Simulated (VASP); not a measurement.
Zn3Pd:

```
CELL_PARAMETERS angstrom
-1.85533 1.85533 4.04298
1.85533 -1.85533 4.04298
1.85533 1.85533 -4.04298
ATOMIC_POSITIONS crystal
Zn 0.75000 0.25000 0.50000
Zn 0.25000 0.75000 0.50000
Zn 0.50000 0.50000 0.00000
Pd 0.00000 0.00000 0.00000
```

The cell comes from a database or a generator and needn't be the stable form of this composition.

| Property | Result |
| --- | --- |
| Program | VASP 6.6.1 |
| Task | relaxation of cell and atoms |
| Functional | PBE |
| Potentials or basis | VASP PAW PBE potentials, release 64 (Zn, Pd) |
| Cutoff | 600 eV |
| k mesh | 6 × 6 × 6 |
| Occupations | gaussian, width 0.1 eV |
| Spin | no spin polarisation |

At the start: pressure 5.0 GPa; volume 13.92 Å³/atom.

Q: How do energy, volume and symmetry change on relaxing?

A: Over 5 steps the energy falls by 10.7 meV/atom and the volume is 14.46 Å³/atom (+3.9 %); space group I4/mmm (No. 139, to 0.05 Å).

Step by step:
```csv
step,energy change (eV),largest force (eV/Å),pressure (GPa),volume (Å³)
1,0.0000,0.0000,5.05,55.67
2,-0.0299,0.0000,-2.54,59.27
3,-0.0392,0.0000,-0.28,58.02
4,-0.0421,0.0000,-0.02,57.93
5,-0.0429,0.0000,0.11,57.85
```

Final structure:
```
CELL_PARAMETERS angstrom
-1.89488 1.89488 4.02777
1.89488 -1.89488 4.02777
1.89488 1.89488 -4.02777
ATOMIC_POSITIONS crystal
Zn 0.75000 0.25000 0.50000
Zn 0.25000 0.75000 0.50000
Zn 0.50000 0.50000 0.00000
Pd 0.00000 0.00000 0.00000
```

Caveat: the k mesh is coarse (spacing up to 0.40 Å⁻¹), so the values aren't converged.

The PBE cell relaxation behind this (4 atoms in its input) took 4 min of wall time on one MPI rank of Intel Xeon Platinum 8488C (Sapphire Rapids). The command was `mpirun -np 1 vasp_std > vasp.out`. The host was shared, so the time is rough.
